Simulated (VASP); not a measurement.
# HfTiB4 (P6/mmm) in VASP: single point with PBEsol

Aim: the single point of HfTiB4 with PBEsol.

All numbers are computed with VASP 6.6.1; they aren't measurements. Logs are shortened: lines on timing, memory, paths and dates and some standing lists are left out, and cuts for length are marked.

### Step 1. The cell of the first run

Symmetry: P6/mmm, No. 191, hexagonal system. Conventional cell: a = 3.084 Å, b = 3.084 Å, c = 6.706 Å, α = 90.00°, β = 90.00°, γ = 120.00°. Within 3.4 Å of Hf (site symmetry 6/mmm) lie 12 B at 2.50 Å and 6 Hf at 3.08 Å and 2 Ti at 3.35 Å. Within 3.2 Å of Ti (site symmetry 6/mmm) lie 12 B at 2.39 Å and 6 Ti at 3.08 Å. B (site symmetry 3m) has 3 B at 1.78 Å and 3 Ti at 2.39 Å within 2.4 Å.

### Step 2. Single point, PBEsol

Input file INCAR:

```
SYSTEM = HfTiB4
  ALGO = Normal
  EDIFF = 1E-6
  ENCUT = 500
  GGA = PS
  GGA_COMPAT = .False.
  ISIF = 2
  ISMEAR = 1
  LASPH = .True.
  LCHARG = .False.
  LREAL = .False.
  LWAVE = .False.
  NBANDS = 26
  NELM = 120
  PREC = Accurate
  SIGMA = 0.1
```

Input file KPOINTS:

```
k-points
0
Gamma
  10 10 4
  0 0 0
```

Input file POSCAR:

```
HfTiB4
1.0
    3.0836100000      0.0000000000      0.0000000000
   -1.5418100000      2.6704900000      0.0000000000
    0.0000000000      0.0000000000      6.7056200000
Hf Ti B
1 1 4
Direct
    0.0000000000      0.0000000000      0.0000000000
    0.0000000000      0.0000000000      0.5000000000
    0.3333333333      0.6666666667      0.7377500000
    0.3333333333      0.6666666667      0.2622500000
    0.6666666667      0.3333333333      0.7377500000
    0.6666666667      0.3333333333      0.2622500000
```

Potentials or basis: VASP PAW PBE potentials, release 64 (Hf_pv, Ti_sv, B).

The run is started by

```
> cat potpaw_PBE.64/Hf_pv/POTCAR potpaw_PBE.64/Ti_sv/POTCAR potpaw_PBE.64/B/POTCAR > POTCAR
> mpirun -np 1 vasp_std > vasp.out
```

OUTCAR:

```text
SYSTEM = HfTiB4
   EDIFF = 1E-6
   ENCUT = 500
   GGA = PS
   ISIF = 2
   ISMEAR = 1
   LASPH = .True.
   LREAL = .False.
   NELM = 120
   PREC = Accurate

 ion  position               nearest neighbor table
   1  0.000  0.000  0.000-   5 2.50   6 2.50   3 2.50   4 2.50   5 2.50   6 2.50   3 2.50   4 2.50
                             5 2.50   6 2.50   3 2.50   4 2.50   2 3.35   2 3.35
   2  0.000  0.000  0.500-   5 2.39   6 2.39   3 2.39   4 2.39   5 2.39   6 2.39   3 2.39   4 2.39
                             5 2.39   6 2.39   3 2.39   4 2.39   1 3.35   1 3.35
   3  0.333  0.667  0.738-   5 1.78   5 1.78   5 1.78   2 2.39   2 2.39   2 2.39   1 2.50   1 2.50
                             1 2.50
   4  0.333  0.667  0.262-   6 1.78   6 1.78   6 1.78   2 2.39   2 2.39   2 2.39   1 2.50   1 2.50
                             1 2.50
   5  0.667  0.333  0.738-   3 1.78   3 1.78   3 1.78   2 2.39   2 2.39   2 2.39   1 2.50   1 2.50
                             1 2.50
   6  0.667  0.333  0.262-   4 1.78   4 1.78   4 1.78   2 2.39   2 2.39   2 2.39   1 2.50   1 2.50
                             1 2.50

  LATTYP: Found a hexagonal cell.
 ALAT       =     3.0836100000
 C/A-ratio  =     2.1746005494

  Lattice vectors:

 A1 = (   3.0836100000,   0.0000000000,   0.0000000000)
 A2 = (  -1.5418100000,   2.6704900000,   0.0000000000)
 A3 = (   0.0000000000,   0.0000000000,   6.7056200000)

Analysis of symmetry for initial positions (statically):
=====================================================================
 Subroutine PRICEL returns:
 Original cell was already a primitive cell.

 Routine SETGRP: Setting up the symmetry group for a
 hexagonal supercell.

 Subroutine GETGRP returns: Found 24 space group operations
 (whereof 24 operations were pure point group operations)
 out of a pool of 24 trial point group operations.

The static configuration has the point symmetry D_6h.

Analysis of symmetry for dynamics (positions and initial velocities):
=====================================================================
 Subroutine PRICEL returns:
 Original cell was already a primitive cell.

 Routine SETGRP: Setting up the symmetry group for a
 hexagonal supercell.

 Subroutine GETGRP returns: Found 24 space group operations
 (whereof 24 operations were pure point group operations)
 out of a pool of 24 trial point group operations.

The dynamic configuration has the point symmetry D_6h.

 Subroutine INISYM returns: Found 24 space group operations
 (whereof 24 operations are pure point group operations),
 and found     1 'primitive' translations

----------------------------------------------------------------------------------------

                                     Primitive cell

  volume of cell :      55.2191

  direct lattice vectors                    reciprocal lattice vectors
     3.083610000  0.000000000  0.000000000     0.324295225  0.187232164  0.000000000
    -1.541810000  2.670490000  0.000000000     0.000000000  0.374463114  0.000000000
     0.000000000  0.000000000  6.705620000     0.000000000  0.000000000  0.149128641

  length of vectors
     3.083610000  3.083617181  6.705620000     0.374463985  0.374463114  0.149128641

  position of ions in fractional coordinates (direct lattice)
     0.000000000  0.000000000  0.000000000
     0.000000000  0.000000000  0.500000000
     0.333333333  0.666666667  0.737750000
     0.333333333  0.666666667  0.262250000
     0.666666667  0.333333333  0.737750000
     0.666666667  0.333333333  0.262250000

  ion indices of the primitive-cell ions
   primitive index   ion index
                 1           1
                 2           2
                 3           3
                 4           4
                 5           5
                 6           6

----------------------------------------------------------------------------------------

 KPOINTS: k-points

Automatic generation of k-mesh.
 Grid dimensions read from file:
 generate k-points for:   10   10    4

 Generating k-lattice:

  Cartesian coordinates                     Fractional coordinates (reciprocal lattice)
     0.032429523  0.018723216  0.000000000     0.100000000  0.000000000  0.000000000
     0.000000000  0.037446311  0.000000000     0.000000000  0.100000000  0.000000000
     0.000000000  0.000000000  0.037282160     0.000000000  0.000000000  0.250000000

  Length of vectors
     0.037446399  0.037446311  0.037282160

  Shift w.r.t. Gamma in fractional coordinates (k-lattice)
     0.000000000  0.000000000  0.000000000

 Subroutine IBZKPT returns following result:
 ===========================================

 Found     42 irreducible k-points:

 Following reciprocal coordinates:
            Coordinates               Weight
  0.000000  0.000000  0.000000      1.000000
  0.100000  0.000000  0.000000      6.000000
  0.200000  0.000000  0.000000      6.000000
  0.300000  0.000000  0.000000      6.000000
  0.400000  0.000000  0.000000      6.000000
  0.500000  0.000000  0.000000      3.000000
[... 16 lines left out ...]
  0.300000  0.100000  0.250000     24.000000
  0.400000  0.100000  0.250000     24.000000
 [... further k-points ...]
   k-points           NKPTS =     42   k-points in BZ     NKDIM =     42   number of bands    NBANDS=     26
   number of dos      NEDOS =    301   number of ions     NIONS =      6
   total plane-waves  NPLWV =  28800
   dimension x,y,z NGX =    24 NGY =   24 NGZ =   50
   dimension x,y,z NGXF=    48 NGYF=   48 NGZF=  100
   ions per type =               1   1   4
   NGX,Y,Z   is equivalent  to a cutoff of  12.94, 12.94, 12.40 a.u.
   NGXF,Y,Z  is equivalent  to a cutoff of  25.88, 25.88, 24.79 a.u.
 SYSTEM =  HfTiB4
   PREC   = accura    normal or accurate (medium, high low for compatibility)
   ISTART =      0    job   : 0-new  1-cont  2-samecut
   ICHARG =      2    charge: 1-file 2-atom 10-const
   ISPIN  =      1    spin polarized calculation?
   LNONCOLLINEAR =      F non collinear calculations
   LSORBIT =      F    spin-orbit coupling
   LASPH  =      T    aspherical Exc in radial PAW
   ENCUT  =  500.0 eV  36.75 Ry    6.06 a.u.   5.62  5.62 12.23*2*pi/ulx,y,z
   NELM   =    120;   NELMIN=  2; NELMDL= -5     # of ELM steps
   EDIFF  = 0.1E-05   stopping-criterion for ELM
   LREAL  =      F    real-space projection
[... 7 lines left out ...]
   TEBEG  =    0.0;   TEEND  =   0.0 temperature during run
   PSTRESS=    0.0 pullay stress
   NELECT =      34.0000    total number of electrons
   NUPDOWN=      -1.0000    fix difference up-down
   EMIN   =  10.00;   EMAX   =-10.00  energy-range for DOS
   EFERMI =   0.00;   METHOD = LEGACY
   ISMEAR =     1;   SIGMA  =   0.10  broadening in eV -4-tet -1-fermi 0-gaus
   EFERMI_NEDOS =   21; number of points for ismear=-14 and -15
   IALGO  =     38    algorithm
   IMIX   =      4    mixing-type and parameters
     AMIX     =   0.40;   BMIX     =  1.00
     AMIX_MAG =   1.60;   BMIX_MAG =  1.00
  volume/ion in A,a.u.               =       9.20        62.11
  Fermi-wavevector in a.u.,A,eV,Ry     =   1.392744  2.631905 26.391716  1.939736
  Thomas-Fermi vector in A             =   2.516457
   LORBIT       =      0    0 simple, 1 ext, 2 COOP (PROOUT), +10 PAW based schemes
   GGA     = PS    functional components
   LHFCALC =     F    Hartree Fock is set to
   AEXX    =    0.0000 exact exchange contribution
   IVDW    =     0    specifies the selected vdW correction
   LEPSILON=     F    determine dielectric tensor
   LRPA    =     F    only Hartree local field effects (RPA)
 non-spin polarized calculation
 Methfessel and Paxton  Order N= 1 SIGMA  =   0.10
  energy-cutoff  :      500.00
  volume of cell :       55.22
 maximum number of plane-waves:      1429
 NGX is ok and might be reduce to    24
   NGX = 11   NGY = 11   NGZ = 25

 number of electron      33.9999995 magnetization

 Free energy of the ion-electron system (eV)
  ---------------------------------------------------
  ext. energy  EPLUGINS =         0.00000000
  ---------------------------------------------------
  free energy    TOTEN  =       -53.56312085 eV

  energy without entropy =      -53.56243892  energy(sigma->0) =      -53.56289354

 E-fermi :   8.5493     XC(G=0): -12.7834

 val. band max:        8.5119221879   @ k =   0.3000   0.2000   0.0000
 cond. band min:       8.5704502561   @ k =   0.0000   0.0000   0.0000
 fundamental gap:      0.0585280681
 Fermi energy:         8.5493090282

 k-point     1 :       0.0000    0.0000    0.0000
  band No.  band energies     occupation
      1     -48.1688      2.00000
      2     -24.7106      2.00000
      3     -24.3472      2.00000
      4     -24.3472      2.00000
      5     -21.9229      2.00000
      6     -21.1887      2.00000
[... 18 lines left out ...]
     25      12.8413      0.00000
     26      14.3343      0.00000

 k-point     2 :       0.1000    0.0000    0.0000
  band No.  band energies     occupation
      1     -48.1646      2.00000
      2     -24.7038      2.00000
      3     -24.3809      2.00000
      4     -24.3548      2.00000
      5     -21.9056      2.00000
      6     -21.2799      2.00000
[... 18 lines left out ...]
     25      12.2558      0.00000
     26      14.6160      0.00000

 k-point     3 :       0.2000    0.0000    0.0000
  band No.  band energies     occupation
      1     -48.1534      2.00000
      2     -24.6860      2.00000
      3     -24.4681      2.00000
      4     -24.3746      2.00000
      5     -21.8601      2.00000
      6     -21.5118      2.00000
[... 572 lines left out ...]
 k-point    23 :       0.3000    0.1000    0.2500
  band No.  band energies     occupation
      1     -48.1317      2.00000
      2     -24.6501      2.00000
      3     -24.6186      2.00000
      4     -24.4274      2.00000
      5     -21.8975      2.00000
      6     -21.7737      2.00000
[... 18 lines left out ...]
     25      14.4941      0.00000
     26      14.6245      0.00000

 k-point    24 :       0.4000    0.1000    0.2500
  band No.  band energies     occupation
      1     -48.1240      2.00000
      2     -24.6730      2.00000
      3     -24.6378      2.00000
      4     -24.4449      2.00000
      5     -22.0332      2.00000
      6     -21.7412      2.00000
[... 18 lines left out ...]
     25      14.6622      0.00000
     26      15.4993      0.00000

 [... further k-points ...]

------------------------ aborting loop because EDIFF is reached ----------------------------------------

  FORCE on cell =-STRESS in cart. coord.  units (eV):
  Direction    XX          YY          ZZ          XY          YZ          ZX
  --------------------------------------------------------------------------------------
  -------------------------------------------------------------------------------------
  Total       -1.1534113     -1.1534160     -1.6705762      0.0000022     -0.0000000     -0.0000000
  in kB      -33.4661265    -33.4662619    -48.4716185      0.0000627     -0.0000000     -0.0000000
  external PRESSURE =     -38.4680023 kB  Pullay stress =       0.0000000 kB

 VOLUME and BASIS-vectors are now :
 -----------------------------------------------------------------------------
  energy-cutoff  :      500.00
  volume of cell :       55.22
      direct lattice vectors                 reciprocal lattice vectors
     3.083610000  0.000000000  0.000000000     0.324295225  0.187232164  0.000000000
    -1.541810000  2.670490000  0.000000000     0.000000000  0.374463114  0.000000000
     0.000000000  0.000000000  6.705620000     0.000000000  0.000000000  0.149128641

 POSITION                                       TOTAL-FORCE (eV/Angst)
 -----------------------------------------------------------------------------------
      0.00000      0.00000      0.00000         0.000000      0.000000      0.000000
      0.00000      0.00000      3.35281         0.000000      0.000000      0.000000
     -0.00000      1.78033      4.94707        -0.000000      0.000000     -0.020705
     -0.00000      1.78033      1.75855        -0.000000     -0.000000      0.020705
      1.54180      0.89016      4.94707         0.000000     -0.000000     -0.020705
      1.54180      0.89016      1.75855        -0.000000     -0.000000      0.020705
 -----------------------------------------------------------------------------------
    total drift:                               -0.000000      0.000000      0.000000

  FREE ENERGIE OF THE ION-ELECTRON SYSTEM (eV)
  ---------------------------------------------------
  free  energy   TOTEN  =       -53.5631208479 eV

  energy  without entropy=      -53.5624389153  energy(sigma->0) =      -53.56289354
```

Wall time 2.5 min (1 thread of Intel Xeon 8481C, shared host); peak memory 0.21 GiB.

Results:

| Property | Result |
| --- | --- |
| Free energy | -53.5631 eV |
| Pressure | -3.8 GPa |
| Largest force | 0.021 eV/Å |
| Band gap on the k mesh | zero (bands 17 and 18 overlap by 0.44 eV) |

Forces on the atoms (eV/Å):
```
Hf   0.000  0.000  0.000
Ti   0.000  0.000  0.000
B    0.000  0.000 -0.021
B    0.000  0.000  0.021
B    0.000  0.000 -0.021
B    0.000  0.000  0.021
```

Stress tensor (GPa, compression positive):
```
-3.35  0.00  0.00
 0.00 -3.35  0.00
 0.00  0.00 -4.85
```

Levels at points of the mesh, in eV from the Fermi level:
| k point | band 14 | band 15 | band 16 | band 17 | band 18 | band 19 | band 20 | band 21 |
| --- | --- | --- | --- | --- | --- | --- | --- | --- |
| (0.00, 0.00, 0.00) | -2.38 | -0.72 | -0.72 | 0.02 | 0.02 | 0.77 | 0.77 | 1.91 |
| (0.50, 0.00, 0.00) | -3.54 | -3.22 | -2.75 | -2.47 | 1.88 | 2.65 | 2.74 | 2.79 |
| (0.00, 0.00, 0.50) | -1.86 | -1.86 | 0.34 | 0.38 | 0.46 | 0.46 | 1.84 | 1.84 |
| (0.50, 0.00, 0.50) | -3.64 | -3.17 | -2.63 | -2.62 | 1.41 | 2.26 | 2.66 | 2.92 |

Caveat: the cell stands under tension; the PAW data sets were made with another functional, which shifts forces and pressure a little; spin-orbit coupling is left out, which moves the levels of the heavy elements.

The gap in the log of VASP goes by the Fermi energy; the results here count the filled bands.